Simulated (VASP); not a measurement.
# SnBr3: convergence with the smearing and plane-wave cutoff, part 2 of 5

Aim: find what the smearing and plane-wave cutoff change for SnBr3, and what they cost. The series runs use r2SCAN, on a cell relaxed with PBE. The cell is invented: it takes the structure of a Materials Project entry for BaBr3 (space group 194 there), with some of its atoms replaced by other elements, volume scaled by an estimate. It may not be a known or stable phase.

VASP 6.6.1, plane waves and PAW; the level of theory is named at each step.

Still holding for the runs below: The k-mesh is coarse for a metal.

So far. Step 2 (Rough relaxation of the start cell): It ends with a largest force of 0.016 eV/Å and a pressure of 0.01 GPa. The relaxed cell has a = 6.594, c = 5.932 Å (conventional setting).

## 3. Second relaxation

Level of this step: PBE; plane waves and PAW (Sn_d, Br); invented cell (VASP).

The basis stayed that of the start cell while the cell moved. A rerun from the cell reached resets it; the error of the finite cutoff stays.

Contents of INCAR:

```
SYSTEM = SnBr3
PREC = Normal
ENCUT = 400
EDIFF = 1E-05
NELM = 60
ISMEAR = -1
SIGMA = 0.05
LREAL = .FALSE.
ALGO = Fast
GGA = PE
NBANDS = 43
LORBIT = 11
LWAVE = .FALSE.
LCHARG = .FALSE.
KPAR = 2
NCORE = 2
IBRION = 2
NSW = 40
ISIF = 3
EDIFFG = -0.04
```

Contents of POSCAR:

```
SnBr3
1.0
    6.5935221951     -0.0000000151      0.0000000000
   -3.2967606235      5.7101574583      0.0000000000
    0.0000000000      0.0000000000      5.9317189009
Sn Br
2 6
Direct
    0.6666666700      0.3333333300      0.2500000000
    0.3333333300      0.6666666700      0.7500000000
    0.3413663704      0.1706831802      0.7500000000
    0.8293168198      0.1706831802      0.7500000000
    0.8293168198      0.6586336296      0.7500000000
    0.6586336296      0.8293168198      0.2500000000
    0.1706831802      0.8293168198      0.2500000000
    0.1706831802      0.3413663704      0.2500000000
```

Contents of KPOINTS:

```
Automatic mesh
0
Gamma
3 3 3
0 0 0
```

Potentials, in the order of the species: Sn_d and Br (PBE family, release 64).

Launch:

```console
> mpirun -np 4 vasp_std
```

The program printed:

```text
[... set-up lines as in an earlier step ...]
 entering main loop
       N       E                     dE             d eps       ncg     rms          rms(c)
DAV:   1     0.658168333604E+03    0.65817E+03   -0.27101E+04   516   0.147E+03
DAV:   2     0.923931153420E+02   -0.56578E+03   -0.55034E+03   572   0.374E+02
DAV:   3    -0.136729106304E+02   -0.10607E+03   -0.10307E+03   626   0.161E+02
DAV:   4    -0.201921382708E+02   -0.65192E+01   -0.63931E+01   565   0.428E+01
DAV:   5    -0.203751762597E+02   -0.18304E+00   -0.18276E+00   615   0.801E+00    0.824E+00
RMM:   6    -0.192403496798E+02    0.11348E+01   -0.10913E+00   600   0.414E+00    0.472E+00
RMM:   7    -0.190877093368E+02    0.15264E+00   -0.10544E+00   582   0.305E+00    0.144E+00
RMM:   8    -0.191037241094E+02   -0.16015E-01   -0.31363E-01   585   0.335E+00    0.697E-01
RMM:   9    -0.190665160077E+02    0.37208E-01   -0.77781E-02   612   0.147E+00    0.166E-01
RMM:  10    -0.190679831650E+02   -0.14672E-02   -0.15303E-02   638   0.587E-01    0.123E-01
RMM:  11    -0.190678924455E+02    0.90720E-04   -0.17285E-03   711   0.239E-01    0.187E-02
RMM:  12    -0.190679207352E+02   -0.28290E-04   -0.34342E-04   678   0.110E-01    0.152E-02
RMM:  13    -0.190679270426E+02   -0.63074E-05   -0.10366E-04   622   0.534E-02    0.329E-03
RMM:  14    -0.190679287709E+02   -0.17283E-05   -0.25026E-05   349   0.288E-02
   1 F= -.19067929E+02 E0= -.19034497E+02  d E =-.190679E+02
 curvature:   0.00 expect dE= 0.000E+00 dE for cont linesearch  0.000E+00
 trial: gam= 0.00000 g(F)=  0.770E-04 g(S)=  0.107E-03 ort = 0.000E+00 (trialstep = 0.100E+01)
 search vector abs. value=  0.184E-03
 reached required accuracy - stopping structural energy minimisation
```

The job ended after 7.6 s (4 MPI ranks of AMD EPYC 7R43, shared host; peak memory 0.49 GiB).

Parts of OUTCAR (step 3):

```text
  LATTYP: Found a hexagonal cell.
 ALAT       =     6.5935221951
 C/A-ratio  =     0.8996282602

 Found      6 irreducible k-points:

   dimension x,y,z NGX =    32 NGY =   32 NGZ =   30
   dimension x,y,z NGXF=    64 NGYF=   64 NGZF=   60

   ENCUT  =  400.0 eV  29.40 Ry    5.42 a.u.  10.75 10.75  9.67*2*pi/ulx,y,z

   NELECT =      70.0000    total number of electrons

 E-fermi :   2.9789

 k-point     1 :       0.0000    0.0000    0.0000
  band No.  band energies     occupation
    ...
     30       1.9524      2.00000
     31       1.9524      2.00000
     32       2.7614      1.97454
     33       2.8732      1.78475
     34       2.8732      1.78474
     35       3.2217      0.01545
     36       3.2217      0.01545
     37       5.3111      0.00000
     38       5.7354      0.00000
     39       6.9641      0.00000
    ...

 k-point     2 :       0.3333    0.0000    0.0000
  band No.  band energies     occupation
    ...
     31       1.9968      2.00000
     32       2.1501      2.00000
     33       2.1567      2.00000
     34       2.5713      1.99942
     35       2.8103      1.93360
     36       3.1090      0.13811
     37       4.9961      0.00000
     38       5.2927      0.00000
     39       5.6752      0.00000
     40       5.8438      0.00000
    ...

  Total       -0.0173260     -0.0173260     -0.1308538     -0.0000000     -0.0000000      0.0000000
  in kB       -0.1242974     -0.1242974     -0.9387516     -0.0000000     -0.0000000      0.0000000
  external PRESSURE =      -0.3957821 kB  Pullay stress =       0.0000000 kB

  energy-cutoff  :      400.00
  volume of cell :      223.33
      direct lattice vectors                 reciprocal lattice vectors
     6.593522195 -0.000000015  0.000000000     0.151664008  0.087563247  0.000000000
    -3.296760623  5.710157458  0.000000000     0.000000000  0.175126519  0.000000000
     0.000000000  0.000000000  5.931718901     0.000000000  0.000000000  0.168585197

 POSITION                                       TOTAL-FORCE (eV/Angst)
 -----------------------------------------------------------------------------------
      3.29676      1.90339      1.48293         0.000000     -0.000000      0.000000
      0.00000      3.80677      4.44879        -0.000000      0.000000      0.000000
      1.68811      0.97463      4.44879        -0.014128     -0.008157     -0.000000
      4.90542      0.97463      4.44879         0.014128     -0.008157     -0.000000
      3.29676      3.76090      4.44879         0.000000      0.016314     -0.000000
      1.60866      4.73553      1.48293         0.014128      0.008157      0.000000
     -1.60866      4.73553      1.48293        -0.014128      0.008157      0.000000
      0.00000      1.94926      1.48293        -0.000000     -0.016314      0.000000
 -----------------------------------------------------------------------------------
    total drift:                               -0.000031      0.000018     -0.000000

  FREE ENERGIE OF THE ION-ELECTRON SYSTEM (eV)
  ---------------------------------------------------
  free  energy   TOTEN  =       -19.0679287709 eV

  energy  without entropy=      -19.0010644668  energy(sigma->0) =      -19.03449662

 total charge
# of ion       s       p       d       tot
------------------------------------------
    1        1.447   0.389   9.963  11.799
    2        1.447   0.389   9.963  11.799
    3        1.631   3.140   0.015   4.786
    4        1.631   3.140   0.015   4.786
    5        1.631   3.140   0.015   4.786
    6        1.631   3.140   0.015   4.786
    7        1.631   3.140   0.015   4.786
    8        1.631   3.140   0.015   4.786
--------------------------------------------------
tot         12.681  19.619  20.018  52.317

[... 5 parts as in an earlier step ...]

[... 6 further parts left out ...]
```

Little changed from the start: no atom moved by 0.005 Å and no cell edge by 0.1 %.

This step gave:

```yaml
energy_at_zero_smearing: -19.03 eV
fermi_energy: 2.979 eV
pressure: -0.03958 GPa
scf_cycles_over_all_ionic_steps: 14
```

It ends with a largest force of 0.016 eV/Å and a pressure of -0.04 GPa. The volume moved by under 0.01 %: the run met its threshold at the first step.

## 4. Smearing: ISMEAR = 0, SIGMA = 0.01

This step: r2SCAN; plane waves and PAW (Sn_d, Br); invented cell (VASP 6.6.1).

Smearing steadies the sum over the Fermi surface at the price of an entropy term. r2SCAN adds the kinetic-energy density, costs more than a GGA and is run with LASPH.

Contents of INCAR:

```
SYSTEM = SnBr3
PREC = Accurate
ENCUT = 400
EDIFF = 1E-06
NELM = 100
ISMEAR = 0
SIGMA = 0.01
LREAL = .FALSE.
ALGO = Normal
METAGGA = R2SCAN
LASPH = .TRUE.
NBANDS = 43
LORBIT = 11
LWAVE = .FALSE.
LCHARG = .FALSE.
KPAR = 4
ISIF = 2
```

POSCAR is that of step 3.

Contents of KPOINTS:

```
Automatic mesh
0
Gamma
4 4 4
0 0 0
```

Launch:

```console
> mpirun -np 4 vasp_std
```

The program printed:

```text
[banner, memory and clock lines left out]
running    4 mpi-ranks, on    1 nodes
 distrk:  each k-point on    1 cores,    4 groups
 distr:  one band on    1 cores,    1 groups

 POSCAR found type information on POSCAR SnBr
 POSCAR found :  2 types and       8 ions
|                                                                             |
|               ----> ADVICE to this user running VASP <----                  |
|                                                                             |
|     You enforced a specific xc type in the INCAR file but a different       |
|     [... a line on the potential file left out ...]
|     I HOPE YOU KNOW WHAT YOU ARE DOING!                                     |
|                                                                             |

 LDA part: xc-table for (None), standard interpolation
 POSCAR, INCAR and KPOINTS ok, starting setup
 FFT: planning ... GRIDC
 FFT: planning ... GRID_SOFT
 FFT: planning ... GRID
 WAVECAR not read
 entering main loop
       N       E                     dE             d eps       ncg     rms          rms(c)
DAV:   1     0.555522299097E+03    0.55552E+03   -0.27764E+04  1048   0.153E+03
DAV:   2    -0.316508315787E+02   -0.58717E+03   -0.56968E+03  1112   0.395E+02
DAV:   3    -0.138689247045E+03   -0.10704E+03   -0.10268E+03  1294   0.165E+02
DAV:   4    -0.145328168156E+03   -0.66389E+01   -0.64986E+01  1114   0.440E+01
DAV:   5    -0.145529804625E+03   -0.20164E+00   -0.20100E+00  1236   0.826E+00    0.763E+00
DAV:   6    -0.130739295718E+03    0.14791E+02   -0.42040E+00  1107   0.163E+01    0.490E+00
DAV:   7    -0.130564248178E+03    0.17505E+00   -0.17526E+00  1169   0.530E+00    0.127E+00
DAV:   8    -0.130566780443E+03   -0.25323E-02   -0.26539E-01  1077   0.226E+00    0.765E-01
DAV:   9    -0.130573486743E+03   -0.67063E-02   -0.24699E-02  1127   0.991E-01    0.281E-01
DAV:  10    -0.130575958094E+03   -0.24714E-02   -0.95152E-03  1085   0.474E-01    0.135E-01
DAV:  11    -0.130576586300E+03   -0.62821E-03   -0.26094E-03  1068   0.256E-01    0.385E-02
DAV:  12    -0.130576602445E+03   -0.16145E-04   -0.13057E-04  1490   0.574E-02    0.164E-02
DAV:  13    -0.130576598230E+03    0.42151E-05   -0.10469E-05  1100   0.188E-02    0.632E-03
DAV:  14    -0.130576596744E+03    0.14854E-05   -0.20202E-06   858   0.805E-03    0.307E-03
DAV:  15    -0.130576595191E+03    0.15529E-05   -0.40316E-07   573   0.448E-03    0.124E-03
DAV:  16    -0.130576595231E+03   -0.40140E-07   -0.62246E-08   570   0.223E-03
   1 F= -.13057660E+03 E0= -.13057620E+03  d E =-.791130E-03
```

Run time: 2.2 min. Hardware: 4 MPI ranks; peak memory 1.2 GiB; 8.6 min of CPU time.

From OUTCAR (step 4):

```text
 Found     12 irreducible k-points:

   k-points           NKPTS =     12   k-points in BZ     NKDIM =     12   number of bands    NBANDS=     43

   dimension x,y,z NGX =    48 NGY =   48 NGZ =   40
   dimension x,y,z NGXF=    96 NGYF=   96 NGZF=   80

   NELECT =      70.0000    total number of electrons

 E-fermi :   2.5960

 k-point     1 :       0.0000    0.0000    0.0000
  band No.  band energies     occupation
    ...
     30       1.6171      2.00000
     31       1.6171      2.00000
     32       2.4319      2.00000
     33       2.5894      1.64310
     34       2.5895      1.64260
     35       2.9373      0.00000
     36       2.9373      0.00000
     37       5.3279      0.00000
     38       5.7258      0.00000
     39       7.0133      0.00000
    ...

 k-point     2 :       0.2500    0.0000    0.0000
  band No.  band energies     occupation
    ...
     31       1.9484      2.00000
     32       2.0255      2.00000
     33       2.1061      2.00000
     34       2.2008      2.00000
     35       2.5102      2.00000
     36       2.8438      0.00000
     37       5.5583      0.00000
     38       5.6682      0.00000
     39       5.8009      0.00000
     40       5.9486      0.00000
    ...

  Total       -0.6015588     -0.6015587     -0.9124021     -0.0000000      0.0000000      0.0000000
  in kB       -4.3156132     -4.3156128     -6.5456191     -0.0000003      0.0000000      0.0000000
  external PRESSURE =      -5.0589484 kB  Pullay stress =       0.0000000 kB

 POSITION                                       TOTAL-FORCE (eV/Angst)
 -----------------------------------------------------------------------------------
      3.29676      1.90339      1.48293        -0.000000      0.000000      0.000000
      0.00000      3.80677      4.44879        -0.000000      0.000000      0.000000
      1.68811      0.97463      4.44879        -0.007954     -0.004592     -0.000000
      4.90542      0.97463      4.44879         0.007954     -0.004592     -0.000000
      3.29676      3.76090      4.44879         0.000000      0.009184     -0.000000
      1.60866      4.73553      1.48293         0.007954      0.004592      0.000000
     -1.60866      4.73553      1.48293        -0.007954      0.004592      0.000000
      0.00000      1.94926      1.48293        -0.000000     -0.009184      0.000000
 -----------------------------------------------------------------------------------
    total drift:                               -0.000031      0.000018     -0.000000

  FREE ENERGIE OF THE ION-ELECTRON SYSTEM (eV)
  ---------------------------------------------------
  free  energy   TOTEN  =      -130.5765952314 eV

  energy  without entropy=     -130.5758041012  energy(sigma->0) =     -130.57619967

 total charge
# of ion       s       p       d       tot
------------------------------------------
    1        1.434   0.373   9.959  11.765
    2        1.434   0.373   9.959  11.765
    3        1.627   3.187   0.015   4.829
    4        1.627   3.187   0.015   4.829
    5        1.627   3.187   0.015   4.829
    6        1.627   3.187   0.015   4.829
    7        1.627   3.187   0.015   4.829
    8        1.627   3.187   0.015   4.829
--------------------------------------------------
tot         12.630  19.870  20.005  52.505

[... 6 parts as in an earlier step ...]

[... 6 further parts left out ...]
```

The PAW data sets were made with PBE, which is usual practice but a small mismatch for other functionals.

Numbers from this step:

* SCF cycles: 16
* irreducible k-points: 12
* free energy (TOTEN): -130.5766 eV
* energy at zero smearing: -130.5762 eV
* Fermi energy: 2.596 eV
* pressure: -0.5059 GPa

The series starts at -16.3220 eV an atom and -0.51 GPa, after 16 cycles in 2.2 min. The entropy term T·S comes to 0.10 meV an atom in size.

## 5. Smearing: ISMEAR = 0, SIGMA = 0.05

Edit INCAR of step 4 so:

```diff
@@ -6,3 +6,3 @@
 ISMEAR = 0
-SIGMA = 0.01
+SIGMA = 0.05
 LREAL = .FALSE.
```

POSCAR is that of step 4.

KPOINTS is that of step 4.

Launch:

```console
> mpirun -np 4 vasp_std
```

The program printed:

```text
[banner, memory and clock lines left out]
running    4 mpi-ranks, on    1 nodes
[...]
[... a notice as in an earlier step ...]

 LDA part: xc-table for (None), standard interpolation
 POSCAR, INCAR and KPOINTS ok, starting setup
[...]
entering main loop
       N       E                     dE             d eps       ncg     rms          rms(c)
DAV:   1     0.555521116830E+03    0.55552E+03   -0.27764E+04  1048   0.153E+03
DAV:   2    -0.316532667758E+02   -0.58717E+03   -0.56969E+03  1112   0.395E+02
DAV:   3    -0.138692458017E+03   -0.10704E+03   -0.10268E+03  1294   0.165E+02
DAV:   4    -0.145333203295E+03   -0.66407E+01   -0.64875E+01  1114   0.440E+01
[...]
DAV:  14    -0.130581790973E+03    0.15042E-05   -0.20011E-06   858   0.802E-03    0.300E-03
DAV:  15    -0.130581789403E+03    0.15695E-05   -0.40272E-07   573   0.447E-03    0.125E-03
DAV:  16    -0.130581789463E+03   -0.59583E-07   -0.62096E-08   570   0.223E-03
   1 F= -.13058179E+03 E0= -.13057785E+03  d E =-.787942E-02
```

Run time: 2.2 min. Hardware: 4 MPI ranks; peak memory 1.3 GiB.

OUTCAR, selected parts (step 5):

```text
  Total       -0.5902441     -0.5902440     -0.9136613     -0.0000000     -0.0000000      0.0000000
  in kB       -4.2344414     -4.2344410     -6.5546526     -0.0000003     -0.0000000      0.0000000
  external PRESSURE =      -5.0078450 kB  Pullay stress =       0.0000000 kB

 POSITION                                       TOTAL-FORCE (eV/Angst)
 -----------------------------------------------------------------------------------
      3.29676      1.90339      1.48293         0.000000     -0.000000     -0.000000
      0.00000      3.80677      4.44879        -0.000000     -0.000000     -0.000000
      1.68811      0.97463      4.44879        -0.008308     -0.004797      0.000000
      4.90542      0.97463      4.44879         0.008308     -0.004797      0.000000
      3.29676      3.76090      4.44879         0.000000      0.009594     -0.000000
      1.60866      4.73553      1.48293         0.008308      0.004797     -0.000000
     -1.60866      4.73553      1.48293        -0.008308      0.004797     -0.000000
      0.00000      1.94926      1.48293        -0.000000     -0.009594     -0.000000
 -----------------------------------------------------------------------------------
    total drift:                               -0.000031      0.000018     -0.000000

  FREE ENERGIE OF THE ION-ELECTRON SYSTEM (eV)
  ---------------------------------------------------
  free  energy   TOTEN  =      -130.5817894627 eV

  energy  without entropy=     -130.5739100424  energy(sigma->0) =     -130.57784975

[... 2 parts as in an earlier step ...]

[... 1 further part left out ...]
[key lines of the parts left out:]
E-fermi :   2.6130
```

Against the run before the energy at zero width moves by -0.21 meV an atom and the pressure by +0.01 GPa, after 16 cycles in 2.2 min. The entropy term T·S comes to 0.98 meV an atom in size.

## 6. Smearing: ISMEAR = 0, SIGMA = 0.1

Edit INCAR of step 5 so:

```diff
@@ -6,3 +6,3 @@
 ISMEAR = 0
-SIGMA = 0.05
+SIGMA = 0.1
 LREAL = .FALSE.
```

POSCAR is that of step 5.

KPOINTS is that of step 5.

Launch:

```console
> mpirun -np 4 vasp_std
```

The program printed:

```text
[... set-up lines as in an earlier step ...]
 entering main loop
       N       E                     dE             d eps       ncg     rms          rms(c)
DAV:   1     0.555518946088E+03    0.55552E+03   -0.27764E+04  1048   0.153E+03
DAV:   2    -0.316577985223E+02   -0.58718E+03   -0.56969E+03  1112   0.396E+02
DAV:   3    -0.138703151412E+03   -0.10705E+03   -0.10269E+03  1294   0.165E+02
DAV:   4    -0.145345974346E+03   -0.66428E+01   -0.64866E+01  1114   0.440E+01
[...]
DAV:  14    -0.130593124205E+03    0.15095E-05   -0.19985E-06   858   0.802E-03    0.300E-03
DAV:  15    -0.130593122635E+03    0.15695E-05   -0.40177E-07   573   0.446E-03    0.124E-03
DAV:  16    -0.130593122692E+03   -0.57351E-07   -0.62100E-08   570   0.223E-03
   1 F= -.13059312E+03 E0= -.13057785E+03  d E =-.305398E-01
```

Wall time 2.2 min (4 MPI ranks); peak memory 1.2 GiB; 9 min of CPU time.

From OUTCAR (step 6):

```text
  Total       -0.5784851     -0.5784850     -0.8677327     -0.0000000      0.0000000     -0.0000000
  in kB       -4.1500815     -4.1500812     -6.2251587     -0.0000003      0.0000000     -0.0000000
  external PRESSURE =      -4.8417738 kB  Pullay stress =       0.0000000 kB

 POSITION                                       TOTAL-FORCE (eV/Angst)
 -----------------------------------------------------------------------------------
      3.29676      1.90339      1.48293        -0.000000     -0.000000      0.000000
      0.00000      3.80677      4.44879         0.000000     -0.000000      0.000000
      1.68811      0.97463      4.44879        -0.006067     -0.003503      0.000000
      4.90542      0.97463      4.44879         0.006067     -0.003503     -0.000000
      3.29676      3.76090      4.44879         0.000000      0.007005      0.000000
      1.60866      4.73553      1.48293         0.006067      0.003503     -0.000000
     -1.60866      4.73553      1.48293        -0.006067      0.003503     -0.000000
      0.00000      1.94926      1.48293        -0.000000     -0.007005     -0.000000
 -----------------------------------------------------------------------------------
    total drift:                               -0.000031      0.000018     -0.000000

  FREE ENERGIE OF THE ION-ELECTRON SYSTEM (eV)
  ---------------------------------------------------
  free  energy   TOTEN  =      -130.5931226924 eV

  energy  without entropy=     -130.5625828456  energy(sigma->0) =     -130.57785277

[... 2 parts as in an earlier step ...]

[... 1 further part left out ...]
[key lines of the parts left out:]
E-fermi :   2.6200
```

Against the run before the energy at zero width stays within 0.01 meV an atom; the pressure moves by +0.02 GPa, after 16 cycles in 2.2 min. The entropy term T·S comes to 3.82 meV an atom in size.

(Continued in part 3 of 5.)

[Lines on the potential files, build, host, timing and source positions are cut from VASP's logs without a mark.]

[Logs are printed without paths, hosts, clocks, repeated set-up lines and the standing remarks that a program may print on its own settings, such as how far it seeks lower states.]

[Hosts, paths, dates, database ids (printed as entryN), source tags and the programs' standing remarks are cut or masked in the printed files.]

[A measured line is paired with the nearest computed mode of its activity, which favours agreement.]

[In band tables of VASP the shares of atoms and orbitals are scaled to a sum of 1 inside the atoms' spheres.]
